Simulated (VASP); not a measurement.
CoIr:

```
CELL_PARAMETERS angstrom
2.67464 0.00000 0.00000
-1.33732 2.31631 0.00000
0.00000 0.00000 4.10252
ATOMIC_POSITIONS crystal
Ir 0.66667 0.33333 0.50000
Co 0.00000 0.00000 0.00000
```

The cell comes from a database or a generator and needn't be the stable form of this composition.

```yaml
Program: VASP 6.6.1
Task: relaxation of cell and atoms
Functional: r2SCAN
Potentials_or_basis: VASP PAW PBE potentials, release 64 (Ir, Co)
Cutoff: 600 eV
k_mesh: 11 × 11 × 7
Occupations: methfessel-paxton, width 0.1 eV
Spin: collinear spin, ferromagnetic start
Starting_moments: "[0.6, 2.0] μB"
```

At the start: pressure 4.8 GPa; volume 12.71 Å³/atom.

Question: Where does the relaxation end?

Answer: Over 6 steps the energy falls by 8.8 meV/atom and the volume is 12.92 Å³/atom (+1.7 %); space group P-6m2 (No. 187, to 0.05 Å); moment 2.52 μB per cell.

Step by step:
```tsv
step	energy change (eV)	largest force (eV/Å)	pressure (GPa)	volume (Å³)
1	0.0000	0.0000	4.79	25.42
2	0.0158	0.0000	-9.69	26.83
3	-0.0148	0.0000	-1.63	25.98
4	-0.0158	0.0000	1.30	25.73
5	-0.0175	0.0000	-0.08	25.84
6	-0.0175	0.0000	-0.03	25.85
```

Final structure:
```
Ir Co
1.0
     2.66862    0.00000    0.00000
    -1.33431    2.31109    0.00000
     0.00000    0.00000    4.19062
Ir Co
1 1
Direct
  0.66667 0.33333 0.50000
  0.00000 0.00000 0.00000
```

Caveat: the PAW data sets were made with another functional, which shifts forces and pressure a little.

Time and hardware: the r2SCAN cell relaxation behind this (2 atoms in its input) needed 13 min on one MPI rank of Intel Xeon Platinum 8259CL (Skylake/Cascade Lake). The command was `mpirun -np 1 vasp_std > vasp.out`. The host was shared with other jobs, which can slow a run.
